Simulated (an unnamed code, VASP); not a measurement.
# Cross-check of WS2 (Tungstenite) between VASP and the unnamed code

Wanted: the spread between two codes on one cell, functional and k mesh. The cell is taken from a series of runs on this material, whose earlier steps may have relaxed, scaled, displaced or heated it; both programs get it as it stands.

Main program and level: unnamed code; plane waves, with VASP 6.6.1 beside it; PBE.

## Step 1: The structure

The structure is hexagonal, space group P6_3/mmc (No. 194). Conventional cell: a = 3.188 Å, b = 3.188 Å, c = 14.830 Å, α = 90.00°, β = 90.00°, γ = 120.00°. W has 6 S at 2.42 Å nearest. S has 3 W at 2.42 Å nearest. Farther neighbours and most contacts between anions are not listed.

As a file:

```cif
data_structure
_symmetry_space_group_name_H-M 'P6_3/mmc'
_symmetry_Int_Tables_number 194
_cell_length_a 3.1878
_cell_length_b 3.1878
_cell_length_c 14.8302
_cell_angle_alpha 90.000
_cell_angle_beta 90.000
_cell_angle_gamma 120.000
_cell_volume 130.52
loop_
_atom_site_label
_atom_site_type_symbol
_atom_site_symmetry_multiplicity
_atom_site_Wyckoff_symbol
_atom_site_fract_x
_atom_site_fract_y
_atom_site_fract_z
_atom_site_occupancy
W1 W 2 c 0.33333 0.66667 0.25000 1
S1 S 4 f 0.33333 0.66667 0.64406 1
```

## Step 2: unnamed code: zone-centre phonons, PBE

The unnamed code runs on its default PAW (the set named soft_2) files.

Second derivatives magnify differences that forces hide, and they need a tight electronic threshold.

File input.yaml:

```yaml
crystal:
  lattice:
    - [3.1878313964, 0.0, 0.0]
    - [-1.5939156982, 2.7607429723, 0.0]
    - [0.0, 0.0, 14.8301661936]
  atoms:
    - { symbol: W, position: [0.3333333333, 0.6666666667, 0.25] }
    - { symbol: W, position: [0.6666666667, 0.3333333333, 0.75] }
    - { symbol: S, position: [0.3333333333, 0.6666666667, 0.6440595588] }
    - { symbol: S, position: [0.6666666667, 0.3333333333, 0.1440595588] }
    - { symbol: S, position: [0.3333333333, 0.6666666667, 0.8559404412] }
    - { symbol: S, position: [0.6666666667, 0.3333333333, 0.3559404412] }
kpoints:
  mp_grid: { grid: [9, 9, 2] }
hamiltonian:
  xc: pbe
scf:
  occupations: { method: fixed }
output:
  eigenvalues: true
phonons:
  method: dfpt
  dielectric: true
  rigid_motions: translations
```

The run is started by

```console
dft run input.yaml --threads 4 --pin off --max-ram 14336MiB --backend cpu --events-out ev --progress --plain --runs-dir out
```

Numbers of over 12 decimals in the logs are rounded to 6 here.

Log:

```text
Engine: dft, aarch64-unknown-linux-gnu
Pseudopotentials: kind: paw
Pseudopotential: W, paw, valence charge 14, recommended cutoff 420 eV (normal), W.paw
Pseudopotential: S, paw, valence charge 6, recommended cutoff 420 eV (normal), S.paw
Functional definition: PBE
  parameter kappa = 0.804
  parameter beta = 0.066725
  exchange = pbe_x(kappa = kappa, mu = beta*pi^2/3)
  correlation = pbe_c(beta = beta)
Crystal: 6 atoms, lattice volume = 130.517 Å³
Basis set: ecut = 420 eV, 2581 PW (Γ), exchange–correlation on 48×48×200 points (8 copies of the dense FFT grid, shifted against one another)
Bands: 32, of which v1, the nominal top of the filled ones, is band 26 counted from 1 (25 counted from 0)
Symmetry: 24 space group operations
k-points: 50 of 162 (irreducible under 2 space group operations, time reversal used)
Non-local potential: W, projectors of the file, l = 0: 3, l = 1: 2, l = 2: 2, l = 3: 1
Non-local potential: S, projectors of the file, l = 0: 2, l = 1: 2, l = 2: 2
PAW form: soft (Blöchl's): semilocal exchange-correlation on the pseudo side does not see the compensation charge
PAW one-centre angular grid: W, 590 points (default); XC on 64 Gauss nodes
PAW one-centre angular grid: S, 110 points (default); XC on 64 Gauss nodes
Initial density: superposition of atomic densities (neutral atoms: chi_scale 0, normalization atom), corrected by the library's trained network
Initial wavefunctions: pseudopotential atomic-orbital guess
Functional: x = pbe(κ = 0.804, μ = 0.219515), c = pbe(β = 0.066725)
SCF iter   1: F=—  HF=-24382.878536 eV  |F-HF|=—  |Δ(HF+E_count)|=         —  Δρ=5.32e-3  dr2=5.44e-2  ethr=1.77e-3  ⟨swp⟩=5.5  Hψ=6832  notcnv=0  defer=153
preconditioner: auto → Resta (q_TF=auto, 2.340 Å⁻¹)  ε∞=6.6  [insulator: Δε(μ)=1.570 eV  Ē_g=8.275 eV  n_scr=28 (ndim 8)  ℏωp=19.5 eV  f_vac=0.186  ε∞_Penn≈6.6]
SCF iter   2: F=—  HF=-24382.878273 eV  |F-HF|=—  |Δ(HF+E_count)|=   2.64e-4  Δρ=2.69e-3  dr2=4.86e-3  ethr=1.05e-4  ⟨swp⟩=2.2  Hψ=2462  notcnv=0  defer=194
SCF iter   3: F=—  HF=-24382.881342 eV  |F-HF|=—  |Δ(HF+E_count)|=   3.07e-3  Δρ=1.34e-3  dr2=1.63e-3  ethr=9.35e-6  ⟨swp⟩=2.1  Hψ=2292  notcnv=0  defer=196
SCF iter   4: F=—  HF=-24382.882593 eV  |F-HF|=—  |Δ(HF+E_count)|=   1.25e-3  Δρ=1.57e-4  dr2=7.63e-5  ethr=3.14e-6  ⟨swp⟩=2.0  Hψ=2312  notcnv=0  defer=198
SCF iter   5: F=—  HF=-24382.882614 eV  |F-HF|=—  |Δ(HF+E_count)|=   2.07e-5  Δρ=5.51e-5  dr2=1.11e-5  ethr=1.47e-7  ⟨swp⟩=2.0  Hψ=2390  notcnv=0  defer=153
SCF iter   6: F=—  HF=-24382.882620 eV  |F-HF|=—  |Δ(HF+E_count)|=   6.58e-6  Δρ=1.28e-5  dr2=3.53e-7  ethr=2.13e-8  ⟨swp⟩=2.0  Hψ=2212  notcnv=0  defer=101
SCF iter   7: F=—  HF=-24382.882618 eV  |F-HF|=—  |Δ(HF+E_count)|=   2.31e-6  Δρ=4.01e-6  dr2=2.88e-8  ethr=6.79e-10  ⟨swp⟩=2.1  Hψ=2396  notcnv=0  defer=96
SCF iter   8: F=—  HF=-24382.882618 eV  |F-HF|=—  |Δ(HF+E_count)|=   6.52e-8  Δρ=7.85e-7  dr2=8.01e-10  ethr=5.53e-11  ⟨swp⟩=2.4  Hψ=2594  notcnv=0  defer=96
SCF iter   9: F=-24382.882618 eV  HF=-24382.882618 eV  |F-HF|=7.64e-11  |Δ(HF+E_count)|=   1.98e-9  Δρ=1.59e-7  dr2=3.73e-11  ethr=1.00e-12  ⟨swp⟩=15.3  Hψ=12005  notcnv=0
SCF 1 converged in 9 iterations: F = -24382.882618 eV  dr2 = 3.73e-11
  greatest PAW one-centre occupation: 1.000 electrons in one spin orbital (limit 2), on the W atom at site 1 (counted from 0), in its partial waves of l = 0
NSCF: frozen V_eff on 4 k-points
DFPT response loops at Γ: preconditioner auto → none (the input reference at scf.mixing.eps_inf says where Resta's filter doesn't serve); β = 0.50; Broyden in place of MSR1
── the response to a field inside a basis, on 10×10×2 k-points: an SCF that follows is theirs, and a resumed run solves both again ──
Bands: 27, of which v1, the nominal top of the filled ones, is band 26 counted from 1 (25 counted from 0)
k-points: 30 of 200 (irreducible under 8 space group operations)
Initial density: handed on by an earlier stage of this run
Initial wavefunctions: pseudopotential atomic-orbital guess (no wavefunctions were taken with the density)
Eigensolver: Dense (30 Hₖ)
SCF iter   1: F=—  HF=-24382.822875 eV  |F-HF|=—  |Δ(HF+E_count)|=         —  Δρ=2.37e-4  dr2=1.80e-5  ethr=1.00e-1
preconditioner: auto → Resta (q_TF=auto, 2.340 Å⁻¹)  ε∞=7.4  [insulator: Δε(μ)=1.755 eV  Ē_g=7.690 eV  n_scr=28 (ndim 8)  ℏωp=19.5 eV  f_vac=0.183  ε∞_Penn≈7.4]
SCF iter   2: F=—  HF=-24382.822888 eV  |F-HF|=—  |Δ(HF+E_count)|=   1.27e-5  Δρ=1.30e-4  dr2=5.73e-6  ethr=3.46e-8
SCF iter   3: F=—  HF=-24382.822893 eV  |F-HF|=—  |Δ(HF+E_count)|=   5.59e-6  Δρ=1.12e-5  dr2=3.63e-7  ethr=1.10e-8
SCF iter   4: F=-24382.822893 eV  HF=-24382.822893 eV  |F-HF|=7.46e-9  |Δ(HF+E_count)|=   2.82e-8  Δρ=5.33e-6  dr2=3.25e-8  ethr=6.97e-10
SCF 1 converged in 4 iterations: F = -24382.822893 eV  dr2 = 3.25e-8
  greatest PAW one-centre occupation: 0.999 electrons in one spin orbital (limit 2), on the W atom at site 0 (counted from 0), in its partial waves of l = 0
DFPT response loops at Γ: mixed as the last ones told, above
WARN: field response: ε∞ stands inside a basis, on 10×10×2 points; the force constants stand on the 9×9×2 k-mesh, whose period is 12.66 times the interband length at k = (0.3333, 0.3333, 0.0000), direct gap 1.795 eV, under 14: take them and everything formed from them as unconverged, and compare with a denser kpoints.mp_grid
SCF converged after 9 iterations
Free energy (F): -24382.882618 eV
Harris-Foulkes:  -24382.882618 eV  (|F-HF|=7.64e-11)
Internal energy: -24382.882618 eV  (E = F + TS)
E sigma→0 (E₀):  -24382.882618 eV
Fermi energy:    8.180590 eV
--- Per-component energies (eV) ---
  E_band       = -531.542064
  E_kinetic    = 1329.980410
  E_local      = -5385.336759  (includes V_loc(G=0)·N_el)
  E_nonlocal   = 114.493485
  E_hartree    = 2253.998869
  E_xc         = -923.277889
  E_vxc        = -828.636131  (∫ρ·V_xc dr)
  E_paw        = -19526.112561  (= ΣΔE_a)
  E_vpaw       = -270.040460  (= ΣTr[D̂ρ^β])
  E_aug_tail   = -0.000121  (compensation charges beyond the density's cutoff)
  E_ewald      = -2246.628052
  E_smearing   = -0.000000  (= −TS)
  E_closure    = -0.000000  (closes the sum)
  Σ components = -24382.882618   (vs F -24382.882618, Δ=0.00e0)
--- Band table (eV; the first three rows and the last of 50) ---
  k-point 0: bands = [... 22 lower, 6.3820, 6.3820, 7.7600, 8.1806, 10.8685, 10.8685, 10.8693, 10.8693, ... 2 higher]
  k-point 1: bands = [... 22 lower, 6.3808, 6.3808, 7.9996, 7.9996, 10.8688, 10.8688, 10.8688, 10.8688, ... 2 higher]
  k-point 2: bands = [... 22 lower, 6.5197, 6.7697, 7.7001, 7.9913, 10.5080, 10.7141, 10.7156, 10.7774, ... 2 higher]
  k-point 49: bands = [... 22 lower, 6.3044, 6.3044, 7.2326, 7.2326, 10.2882, 10.2882, 11.0852, 11.0852, ... 2 higher]
--- Phonons (Γ-DFPT): 4 representative perturbations + reference, on 50 of 162 k-points (Σ response iterations 13) ---
  k mesh reduced under 2 symmetry operations, with k and −k counted as one. Each operation leaves every solved perturbation unchanged. A smaller set is not considered because the run solves the response to a homogeneous field
  ASR residual: 1.478e-4 → 0.000e0 eV/Å²; symmetrization residual: 2.044e-5 eV/Å²
  ASR residual per site (eV/Å²): 1.48e-4 1.48e-4 1.24e-4 1.24e-4 1.24e-4 1.24e-4
  Γ frequencies (cm⁻¹): 0.00 0.00 0.00 3.46 3.46 7.55 286.50 286.50 286.53 286.53 344.20 344.20 344.22 344.22 406.56 406.71 425.37 425.65
  ε∞ (high-frequency dielectric tensor):
       11.650614     0.000000    -0.000000
        0.000000    11.650614     0.000000
       -0.000000     0.000000     3.265721
  ε⁰ (static dielectric tensor: ions relaxed, cell fixed):
       11.684077     0.000000    -0.000000
        0.000000    11.684077     0.000000
       -0.000000     0.000000     3.268217
  ε⁰ − ε∞ (ionic part):
        0.033463     0.000000    -0.000000
        0.000000     0.033463     0.000000
       -0.000000     0.000000     0.002496
  softest optical mode at Γ: 3.46 cm⁻¹; the repairs (sum rule, projections) moved no ω² at Γ by more than (2.04 cm⁻¹)²
  Born effective charges Z* (e; rows j = field, columns β = displacement):
    site 0:
        -0.49995   -0.00000   -0.00000
        -0.00000   -0.49995   -0.00000
        -0.00000    0.00000   -0.16874
    site 1:
        -0.49995   -0.00000   -0.00000
        -0.00000   -0.49995   -0.00000
        -0.00000    0.00000   -0.16874
    site 2:
         0.24997    0.00000    0.00000
         0.00000    0.24997    0.00000
        -0.00000    0.00000    0.08437
    site 3:
         0.24997    0.00000    0.00000
         0.00000    0.24997   -0.00000
         0.00000   -0.00000    0.08437
    site 4:
         0.24997    0.00000   -0.00000
         0.00000    0.24997   -0.00000
         0.00000   -0.00000    0.08437
    site 5:
[...]
Z* charge neutrality: 4.182e-3 e pre-enforcement
  solved inside a basis spanned on kpoints, on 10×10×2 k-points, its susceptibility summed on 20×20×4: ε∞ is read to err by 5.5e-2, Z* by 1.6e-2 e (field_mesh: kpoints solves on kpoints); Z* is corrected for what the basis lacks
  optical modes at Γ without the LO–TO term, one row a degenerate level:
      ω (cm⁻¹)  modes    IR ((D/Å)²/amu)
[...]
optical modes at Γ + LO–TO along q̂ = [1.0000, 0.0000, 0.0000]:
      ω (cm⁻¹)  modes    IR ((D/Å)²/amu)
[...]
optical modes at Γ + LO–TO along q̂ = [0.0000, 1.0000, 0.0000]:
      ω (cm⁻¹)  modes    IR ((D/Å)²/amu)
[...]
optical modes at Γ + LO–TO along q̂ = [0.0000, 0.0000, 1.0000]:
      ω (cm⁻¹)  modes    IR ((D/Å)²/amu)
[...]
286.50      2             0.0000
        286.53      2             0.0000
        344.20      2             0.4852
        344.22      2             0.0000
        406.56      1             0.0000
        406.71      1             0.0000
        425.53      1             0.0276
        425.65      1             0.0000
```

Wall time 2.4 min (4 threads of Arm Neoverse N1, shared host); peak memory 1.2 GiB.

[end of part 1 of 3]

[Lines on the potential files, build, host, timing and source positions are cut from VASP's logs without a mark.]

[Logs are printed without paths, hosts, clocks, repeated set-up lines and the standing remarks that a program may print on its own settings, such as how far it seeks lower states.]

[Hosts, paths, dates, database ids (printed as entryN), source tags and the programs' standing remarks are cut or masked in the printed files.]

[VASP runs that did not converge can be left out without a line of their own.]
